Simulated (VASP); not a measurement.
FeB2: equation of state with LDA

Crystal: FeB2.

```
Fe B
1.0
     3.03220    0.00000    0.00000
    -1.51610    2.62596    0.00000
     0.00000    0.00000    2.57536
Fe B
1 2
Cartesian
  0.0000 0.0000 0.0000
  1.5161 0.8753 1.2877
  0.0000 1.7506 1.2877
```

```yaml
Program: VASP 6.6.1
Task: equation of state
Functional: LDA
Potentials_or_basis: VASP PAW LDA potentials, release 64 (Fe, B)
Cutoff: 520 eV
k_mesh: 8 × 8 × 8
Occupations: fermi-dirac, width 0.05 eV
Spin: collinear spin, ferromagnetic start
Starting_moments: "[3.0, 0.0, 0.0] μB"
```

```json
{"Equilibrium volume": "6.84 Å³/atom", "Bulk modulus at fixed shape and positions": "349 GPa", "Pressure derivative of the bulk modulus": "4.1 (rough: it moves with the points fitted)"}
```

Energy against volume, from the lowest point:
| volume (Å³/atom) | energy (meV/atom) |
| --- | --- |
| 6.562 | 12.80 |
| 6.699 | 3.10 |
| 6.835 | 0.00 |
| 6.972 | 2.85 |
| 7.109 | 11.09 |

All runs of the series together: 68 s on 1 thread of Intel(R) Xeon(R) 6975P-C (Granite Rapids) (shared host).

Caveat: the cell was scaled at fixed shape and fractional positions, which overstates the stiffness of a crystal with free parameters, most of all of layers and chains.
